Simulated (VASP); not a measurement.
A run of VASP 6.6.1 is set up as follows.

INCAR

```
SYSTEM = MgZn2
PREC = Accurate
ENCUT = 520
EDIFF = 1E-6
ISMEAR = 0
SIGMA = 0.05
LREAL = .FALSE.
LASPH = .TRUE.
NELM = 100
ALGO = Normal
ISIF = 2
LWAVE = .FALSE.
LCHARG = .FALSE.
GGA = PE
NBANDS = 35
```

The input KPOINTS:

```
Automatic mesh
0
G
  10 10 2
  0 0 0
```

File POSCAR:

```
MgZn2
1.0
    2.9478741982      0.0000000000      0.0000000000
   -1.4739370991      2.5529339428      0.0000000000
    0.0000000000      0.0000000000     13.8510210000
Zn Mg
4 2
Cartesian
    1.4739370992      0.8509779808      2.1652054537
    1.4739370992      0.8509779808      6.9255105000
    1.4739370992      0.8509779808     11.6858155463
    0.0000000000      0.0000000000      0.0000000000
    0.0000000000      0.0000000000      4.5543542150
    0.0000000000      0.0000000000      9.2966667850
```

Potentials or basis: VASP PAW PBE potentials, release 64 (Zn, Mg).

Command:

```sh
$ cat potpaw_PBE.64/Zn/POTCAR potpaw_PBE.64/Mg/POTCAR > POTCAR
$ mpirun -np 1 vasp_std > vasp.out
```

Q: Predict the band gap on the k mesh.

A: None (metal or under the smearing width).

Q: Predict the pressure.

A: 0.4 GPa.

Q: Predict the largest force.

A: 0.058 eV/Å.

Stress tensor (GPa, compression positive):
```
 1.02  0.00  0.00
 0.00  1.02  0.00
 0.00  0.00 -0.83
```

Time and hardware: the PBE single point behind this (6 atoms in its input) took 90 s on one MPI rank of Intel Xeon Platinum 8488C (Sapphire Rapids). The host was shared, so the time is rough.
